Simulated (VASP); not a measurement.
# TbO2 (Fm-3m) in VASP: a series of runs, part 2 of 6

VASP 6.6.1. The steps go on from the part before.

### Step 8. Equation of state, LDA, collinear spin, ferromagnetic start, 12.21 Å³/atom

Input file INCAR:

```
  PREC = Accurate
  ENCUT = 450
  EDIFF = 1E-6
  ISMEAR = 0
  SIGMA = 0.05
  LREAL = F
  LASPH = T
  NELM = 100
  ALGO = Normal
  ISIF = 2
  LWAVE = F
  LCHARG = F
  ISPIN = 2
  MAGMOM = 6 0 0
  LORBIT = 11
  LMAXMIX = 6
  GGA = CA
  ADDGRID = F
```

Input file KPOINTS:

```
regular mesh
0
Gamma
  5 5 5
```

Input file POSCAR:

```
TbO2
1.0
    0.0000000000      2.6358432649      2.6358432649
    2.6358432649      0.0000000000      2.6358432649
    2.6358432649      2.6358432649      0.0000000000
Tb O
1 2
Direct
    0.0000000000      0.0000000000      0.0000000000
    0.7500000000      0.7500000000      0.7500000000
    0.2500000000      0.2500000000      0.2500000000
```

Started as:

```sh
$ cat potpaw_PBE.64/Tb/POTCAR potpaw_PBE.64/O/POTCAR > POTCAR
$ mpirun -np 1 vasp_std > vasp.out
```

It took 1.9 min on 1 thread of Intel Xeon Platinum 8488C (Sapphire Rapids), shared host; peak memory 0.16 GiB.

These settings aren't checked as converged: the numbers below hold their error.

Results:

```
Free energy                                           : -30.7142 eV
Band gap on the k mesh                                : 0.31 eV, indirect (least direct gap 0.34 eV)
Net moment                                            : 7.00 μB per cell
Site moments                                          : Tb +6.15; O +0.31 μB
Valence electrons inside the program's atomic spheres : Tb 16.13; O 4.99
```

Caveat: the cutoff is under 1.25 times the usual one of these potentials, so pressure, stress and relaxed cells hold a basis-set (Pulay) error; the magnetic or orbital state may not be the lowest; the PAW data sets were made with another functional, which shifts forces and pressure a little; spin-orbit coupling is left out, which moves the levels of the heavy elements; an odd mesh through Γ misses points on the zone boundary, where band edges often lie; without U or exact exchange the f levels are misplaced, which can shift volumes.

### Step 9. Equation of state, LDA, collinear spin, ferromagnetic start, 11.50 Å³/atom

INCAR: that of step 8 with these lines changed.

```diff
@@ -4,3 +4,3 @@
   ISMEAR = 0
-  SIGMA = 0.05
+  SIGMA = 0.5
   LREAL = F
```

KPOINTS is that of step 8.

Input file POSCAR:

```
TbO2
1.0
    0.0000000000      2.5836345610      2.5836345610
    2.5836345610      0.0000000000      2.5836345610
    2.5836345610      2.5836345610      0.0000000000
Tb O
1 2
Direct
    0.0000000000      0.0000000000      0.0000000000
    0.7500000000      0.7500000000      0.7500000000
    0.2500000000      0.2500000000      0.2500000000
```

Potentials or basis: VASP PAW PBE potentials, release 64 (Tb, O).

Started as:

```sh
$ cat potpaw_PBE.64/Tb/POTCAR potpaw_PBE.64/O/POTCAR > POTCAR
$ mpirun -np 1 vasp_std > vasp.out
```

Wall time 96 s (1 thread of Intel Xeon Platinum 8488C (Sapphire Rapids), shared host); peak memory 0.16 GiB.

These settings aren't checked as converged: the numbers below hold their error.

Results:

```
Free energy                                           : -30.7773 eV
Band gap on the k mesh                                : none (metal or under the smearing width)
Net moment                                            : 6.70 μB per cell
Site moments                                          : Tb +6.13; O +0.20 μB
Valence electrons inside the program's atomic spheres : Tb 16.22; O 5.03
```

Caveat: the k mesh is coarse (spacing up to 0.42 Å⁻¹), so the values aren't converged; the cutoff is under 1.25 times the usual one of these potentials, so pressure, stress and relaxed cells hold a basis-set (Pulay) error; the magnetic or orbital state may not be the lowest; the PAW data sets were made with another functional, which shifts forces and pressure a little; spin-orbit coupling is left out, which moves the levels of the heavy elements; without U or exact exchange the f levels are misplaced, which can shift volumes.

### Step 10. Equation of state, LDA, collinear spin, ferromagnetic start, 12.21 Å³/atom

INCAR is that of step 9.

KPOINTS is that of step 9.

Input file POSCAR:

```
TbO2
1.0
    0.0000000000      2.6358432649      2.6358432649
    2.6358432649      0.0000000000      2.6358432649
    2.6358432649      2.6358432649      0.0000000000
Tb O
1 2
Direct
    0.0000000000      0.0000000000      0.0000000000
    0.7500000000      0.7500000000      0.7500000000
    0.2500000000      0.2500000000      0.2500000000
```

Started as:

```sh
$ cat potpaw_PBE.64/Tb/POTCAR potpaw_PBE.64/O/POTCAR > POTCAR
$ mpirun -np 1 vasp_std > vasp.out
```

It took 77 s on 1 thread of Intel Xeon Platinum 8488C (Sapphire Rapids), shared host; peak memory 0.16 GiB.

These settings aren't checked as converged: the numbers below hold their error.

What came out:

```
Free energy                                           : -30.8047 eV
Band gap on the k mesh                                : none (metal or under the smearing width)
Net moment                                            : 6.67 μB per cell
Site moments                                          : Tb +6.11; O +0.19 μB
Valence electrons inside the program's atomic spheres : Tb 16.15; O 4.99
```

Caveat: the k mesh is coarse (spacing up to 0.41 Å⁻¹), so the values aren't converged; the cutoff is under 1.25 times the usual one of these potentials, so pressure, stress and relaxed cells hold a basis-set (Pulay) error; the magnetic or orbital state may not be the lowest; the PAW data sets were made with another functional, which shifts forces and pressure a little; spin-orbit coupling is left out, which moves the levels of the heavy elements; without U or exact exchange the f levels are misplaced, which can shift volumes.

### Step 11. Equation of state, LDA, collinear spin, ferromagnetic start, 11.50 Å³/atom

INCAR: that of step 10 with these lines changed.

```diff
@@ -4,3 +4,3 @@
   ISMEAR = 0
-  SIGMA = 0.5
+  SIGMA = 0.2
   LREAL = F
```

KPOINTS is that of step 10.

Input file POSCAR:

```
TbO2
1.0
    0.0000000000      2.5836345610      2.5836345610
    2.5836345610      0.0000000000      2.5836345610
    2.5836345610      2.5836345610      0.0000000000
Tb O
1 2
Direct
    0.0000000000      0.0000000000      0.0000000000
    0.7500000000      0.7500000000      0.7500000000
    0.2500000000      0.2500000000      0.2500000000
```

Started as:

```sh
$ cat potpaw_PBE.64/Tb/POTCAR potpaw_PBE.64/O/POTCAR > POTCAR
$ mpirun -np 1 vasp_std > vasp.out
```

Wall time 2.3 min (1 thread of Intel Xeon Platinum 8488C (Sapphire Rapids), shared host); peak memory 0.17 GiB.

These settings aren't checked as converged: the numbers below hold their error.

What came out:

* Free energy: -30.7058 eV
* Band gap on the k mesh: 0.36 eV, indirect (least direct gap 0.38 eV)
* Net moment: 6.95 μB per cell
* Site moments: Tb +6.17; O +0.29 μB
* Valence electrons inside the program's atomic spheres: Tb 16.21; O 5.03

Caveat: the k mesh is coarse (spacing up to 0.42 Å⁻¹), so the values aren't converged; the cutoff is under 1.25 times the usual one of these potentials, so pressure, stress and relaxed cells hold a basis-set (Pulay) error; the magnetic or orbital state may not be the lowest; the PAW data sets were made with another functional, which shifts forces and pressure a little; spin-orbit coupling is left out, which moves the levels of the heavy elements; an odd mesh through Γ misses points on the zone boundary, where band edges often lie; without U or exact exchange the f levels are misplaced, which can shift volumes.

### Step 12. Equation of state, LDA, collinear spin, ferromagnetic start, 12.21 Å³/atom

INCAR is that of step 11.

KPOINTS is that of step 11.

Input file POSCAR:

```
TbO2
1.0
    0.0000000000      2.6358432649      2.6358432649
    2.6358432649      0.0000000000      2.6358432649
    2.6358432649      2.6358432649      0.0000000000
Tb O
1 2
Direct
    0.0000000000      0.0000000000      0.0000000000
    0.7500000000      0.7500000000      0.7500000000
    0.2500000000      0.2500000000      0.2500000000
```

Potentials or basis: VASP PAW PBE potentials, release 64 (Tb, O).

Started as:

```sh
$ cat potpaw_PBE.64/Tb/POTCAR potpaw_PBE.64/O/POTCAR > POTCAR
$ mpirun -np 1 vasp_std > vasp.out
```

Wall time 1.8 min (1 thread of Intel Xeon Platinum 8488C (Sapphire Rapids), shared host); peak memory 0.16 GiB.

These settings aren't checked as converged: the numbers below hold their error.

Results:

* Free energy: -30.7184 eV
* Band gap on the k mesh: 0.32 eV, indirect (least direct gap 0.34 eV)
* Net moment: 6.94 μB per cell
* Site moments: Tb +6.15; O +0.29 μB
* Valence electrons inside the program's atomic spheres: Tb 16.13; O 4.99

Caveat: the cutoff is under 1.25 times the usual one of these potentials, so pressure, stress and relaxed cells hold a basis-set (Pulay) error; the magnetic or orbital state may not be the lowest; the PAW data sets were made with another functional, which shifts forces and pressure a little; spin-orbit coupling is left out, which moves the levels of the heavy elements; an odd mesh through Γ misses points on the zone boundary, where band edges often lie; without U or exact exchange the f levels are misplaced, which can shift volumes.

### Step 13. Equation of state, LDA, collinear spin, ferromagnetic start, 11.50 Å³/atom

INCAR: that of step 12 with these lines changed.

```diff
@@ -4,3 +4,3 @@
   ISMEAR = 0
-  SIGMA = 0.2
+  SIGMA = 0.1
   LREAL = F
```

KPOINTS is that of step 12.

Input file POSCAR:

```
TbO2
1.0
    0.0000000000      2.5836345610      2.5836345610
    2.5836345610      0.0000000000      2.5836345610
    2.5836345610      2.5836345610      0.0000000000
Tb O
1 2
Direct
    0.0000000000      0.0000000000      0.0000000000
    0.7500000000      0.7500000000      0.7500000000
    0.2500000000      0.2500000000      0.2500000000
```

Started as:

```sh
$ cat potpaw_PBE.64/Tb/POTCAR potpaw_PBE.64/O/POTCAR > POTCAR
$ mpirun -np 1 vasp_std > vasp.out
```

Wall time 82 s (1 thread of Intel Xeon Platinum 8488C (Sapphire Rapids), shared host); peak memory 0.16 GiB.

The run converged, but some of its settings lie outside the range that counts as converged, so its numbers aren't taken as properties of the crystal.

What came out:

```
Free energy                                           : -30.7027 eV
Band gap on the k mesh                                : 0.35 eV, indirect (least direct gap 0.38 eV)
Net moment                                            : 7.00 μB per cell
Site moments                                          : Tb +6.18; O +0.30 μB
Valence electrons inside the program's atomic spheres : Tb 16.21; O 5.03
```

Caveat: the k mesh is coarse (spacing up to 0.42 Å⁻¹), so the values aren't converged; the cutoff is under 1.25 times the usual one of these potentials, so pressure, stress and relaxed cells hold a basis-set (Pulay) error; the magnetic or orbital state may not be the lowest; the PAW data sets were made with another functional, which shifts forces and pressure a little; spin-orbit coupling is left out, which moves the levels of the heavy elements; an odd mesh through Γ misses points on the zone boundary, where band edges often lie; without U or exact exchange the f levels are misplaced, which can shift volumes.

### Step 14. Equation of state, LDA, collinear spin, ferromagnetic start, 12.21 Å³/atom

INCAR is that of step 13.

KPOINTS is that of step 13.

Input file POSCAR:

```
TbO2
1.0
    0.0000000000      2.6358432649      2.6358432649
    2.6358432649      0.0000000000      2.6358432649
    2.6358432649      2.6358432649      0.0000000000
Tb O
1 2
Direct
    0.0000000000      0.0000000000      0.0000000000
    0.7500000000      0.7500000000      0.7500000000
    0.2500000000      0.2500000000      0.2500000000
```

Started as:

```sh
$ cat potpaw_PBE.64/Tb/POTCAR potpaw_PBE.64/O/POTCAR > POTCAR
$ mpirun -np 1 vasp_std > vasp.out
```

Wall time 1.9 min (1 thread of Intel Xeon Platinum 8488C (Sapphire Rapids), shared host); peak memory 0.16 GiB.

These settings aren't checked as converged: the numbers below hold their error.

Results:

| Property | Result |
| --- | --- |
| Free energy | -30.7143 eV |
| Band gap on the k mesh | 0.32 eV, indirect (least direct gap 0.34 eV) |
| Net moment | 7.00 μB per cell |
| Site moments | Tb +6.15; O +0.31 μB |
| Valence electrons inside the program's atomic spheres | Tb 16.13; O 5.00 |

Caveat: the cutoff is under 1.25 times the usual one of these potentials, so pressure, stress and relaxed cells hold a basis-set (Pulay) error; the magnetic or orbital state may not be the lowest; the PAW data sets were made with another functional, which shifts forces and pressure a little; spin-orbit coupling is left out, which moves the levels of the heavy elements; an odd mesh through Γ misses points on the zone boundary, where band edges often lie; without U or exact exchange the f levels are misplaced, which can shift volumes.

### Step 15. Equation of state, LDA, collinear spin, ferromagnetic start, 11.50 Å³/atom

INCAR: that of step 14 with these lines changed.

```diff
@@ -4,3 +4,3 @@
   ISMEAR = 0
-  SIGMA = 0.1
+  SIGMA = 0.01
   LREAL = F
```

KPOINTS is that of step 14.

Input file POSCAR:

```
TbO2
1.0
    0.0000000000      2.5836345610      2.5836345610
    2.5836345610      0.0000000000      2.5836345610
    2.5836345610      2.5836345610      0.0000000000
Tb O
1 2
Direct
    0.0000000000      0.0000000000      0.0000000000
    0.7500000000      0.7500000000      0.7500000000
    0.2500000000      0.2500000000      0.2500000000
```

Potentials or basis: VASP PAW PBE potentials, release 64 (Tb, O).

Started as:

```sh
$ cat potpaw_PBE.64/Tb/POTCAR potpaw_PBE.64/O/POTCAR > POTCAR
$ mpirun -np 1 vasp_std > vasp.out
```

It took 2.8 min on 1 thread of Intel Xeon Platinum 8488C (Sapphire Rapids), shared host; peak memory 0.18 GiB.

These settings aren't checked as converged: the numbers below hold their error.

What came out:

| Property | Result |
| --- | --- |
| Free energy | -30.7026 eV |
| Band gap on the k mesh | 0.35 eV, indirect (least direct gap 0.38 eV) |
| Net moment | 7.00 μB per cell |
| Site moments | Tb +6.18; O +0.30 μB |
| Valence electrons inside the program's atomic spheres | Tb 16.21; O 5.03 |

Caveat: the k mesh is coarse (spacing up to 0.42 Å⁻¹), so the values aren't converged; the cutoff is under 1.25 times the usual one of these potentials, so pressure, stress and relaxed cells hold a basis-set (Pulay) error; the magnetic or orbital state may not be the lowest; the PAW data sets were made with another functional, which shifts forces and pressure a little; spin-orbit coupling is left out, which moves the levels of the heavy elements; an odd mesh through Γ misses points on the zone boundary, where band edges often lie; without U or exact exchange the f levels are misplaced, which can shift volumes.

### Step 16. Equation of state, LDA, collinear spin, ferromagnetic start, 12.21 Å³/atom

INCAR is that of step 15.

KPOINTS is that of step 15.

Input file POSCAR:

```
TbO2
1.0
    0.0000000000      2.6358432649      2.6358432649
    2.6358432649      0.0000000000      2.6358432649
    2.6358432649      2.6358432649      0.0000000000
Tb O
1 2
Direct
    0.0000000000      0.0000000000      0.0000000000
    0.7500000000      0.7500000000      0.7500000000
    0.2500000000      0.2500000000      0.2500000000
```

Started as:

```sh
$ cat potpaw_PBE.64/Tb/POTCAR potpaw_PBE.64/O/POTCAR > POTCAR
$ mpirun -np 1 vasp_std > vasp.out
```

Wall time 1.9 min (1 thread of Intel Xeon Platinum 8488C (Sapphire Rapids), shared host); peak memory 0.16 GiB.

These settings aren't checked as converged: the numbers below hold their error.

What came out:

```
Free energy                                           : -30.7142 eV
Band gap on the k mesh                                : 0.32 eV, indirect (least direct gap 0.34 eV)
Net moment                                            : 7.00 μB per cell
Site moments                                          : Tb +6.15; O +0.31 μB
Valence electrons inside the program's atomic spheres : Tb 16.13; O 4.99
```

Caveat: the cutoff is under 1.25 times the usual one of these potentials, so pressure, stress and relaxed cells hold a basis-set (Pulay) error; the magnetic or orbital state may not be the lowest; the PAW data sets were made with another functional, which shifts forces and pressure a little; spin-orbit coupling is left out, which moves the levels of the heavy elements; an odd mesh through Γ misses points on the zone boundary, where band edges often lie; without U or exact exchange the f levels are misplaced, which can shift volumes.

### Step 17. Equation of state, LDA, collinear spin, ferromagnetic start, 11.50 Å³/atom

INCAR: that of step 16 with these lines changed.

```diff
@@ -1,2 +1,2 @@
-  PREC = Accurate
+  PREC = Low
   ENCUT = 450
@@ -4,3 +4,3 @@
   ISMEAR = 0
-  SIGMA = 0.01
+  SIGMA = 0.05
   LREAL = F
```

KPOINTS is that of step 16.

Input file POSCAR:

```
TbO2
1.0
    0.0000000000      2.5836345610      2.5836345610
    2.5836345610      0.0000000000      2.5836345610
    2.5836345610      2.5836345610      0.0000000000
Tb O
1 2
Direct
    0.0000000000      0.0000000000      0.0000000000
    0.7500000000      0.7500000000      0.7500000000
    0.2500000000      0.2500000000      0.2500000000
```

Started as:

```sh
$ cat potpaw_PBE.64/Tb/POTCAR potpaw_PBE.64/O/POTCAR > POTCAR
$ mpirun -np 1 vasp_std > vasp.out
```

It took 48 s on 1 thread of Intel Xeon Platinum 8488C (Sapphire Rapids), shared host; peak memory 0.13 GiB.

These settings aren't checked as converged: the numbers below hold their error.

Results:

```yaml
Free_energy: -30.7035 eV
Band_gap_on_the_k_mesh: 0.35 eV, indirect (least direct gap 0.38 eV)
Net_moment: 7.00 μB per cell
Site_moments: Tb +6.18; O +0.30 μB
Valence_electrons_inside_the_program's_atomic_spheres: Tb 16.21; O 5.03
```

Caveat: the k mesh is coarse (spacing up to 0.42 Å⁻¹), so the values aren't converged; the cutoff is under 1.25 times the usual one of these potentials, so pressure, stress and relaxed cells hold a basis-set (Pulay) error; the magnetic or orbital state may not be the lowest; the PAW data sets were made with another functional, which shifts forces and pressure a little; spin-orbit coupling is left out, which moves the levels of the heavy elements; an odd mesh through Γ misses points on the zone boundary, where band edges often lie; without U or exact exchange the f levels are misplaced, which can shift volumes.

### Step 18. Equation of state, LDA, collinear spin, ferromagnetic start, 12.21 Å³/atom

INCAR is that of step 17.

KPOINTS is that of step 17.

Input file POSCAR:

```
TbO2
1.0
    0.0000000000      2.6358432649      2.6358432649
    2.6358432649      0.0000000000      2.6358432649
    2.6358432649      2.6358432649      0.0000000000
Tb O
1 2
Direct
    0.0000000000      0.0000000000      0.0000000000
    0.7500000000      0.7500000000      0.7500000000
    0.2500000000      0.2500000000      0.2500000000
```

Potentials or basis: VASP PAW PBE potentials, release 64 (Tb, O).

Started as:

```sh
$ cat potpaw_PBE.64/Tb/POTCAR potpaw_PBE.64/O/POTCAR > POTCAR
$ mpirun -np 1 vasp_std > vasp.out
```

Wall time 50 s (1 thread of Intel Xeon Platinum 8488C (Sapphire Rapids), shared host); peak memory 0.13 GiB.

The run converged, but some of its settings lie outside the range that counts as converged, so its numbers aren't taken as properties of the crystal.

What came out:

| Item | Value |
| --- | --- |
| Free energy | -30.7156 eV |
| Band gap on the k mesh | 0.32 eV, indirect (least direct gap 0.34 eV) |
| Net moment | 7.00 μB per cell |
| Site moments | Tb +6.15; O +0.31 μB |
| Valence electrons inside the program's atomic spheres | Tb 16.13; O 5.00 |

Caveat: the cutoff is under 1.25 times the usual one of these potentials, so pressure, stress and relaxed cells hold a basis-set (Pulay) error; the magnetic or orbital state may not be the lowest; the PAW data sets were made with another functional, which shifts forces and pressure a little; spin-orbit coupling is left out, which moves the levels of the heavy elements; an odd mesh through Γ misses points on the zone boundary, where band edges often lie; without U or exact exchange the f levels are misplaced, which can shift volumes.

[end of part 2 of 6]
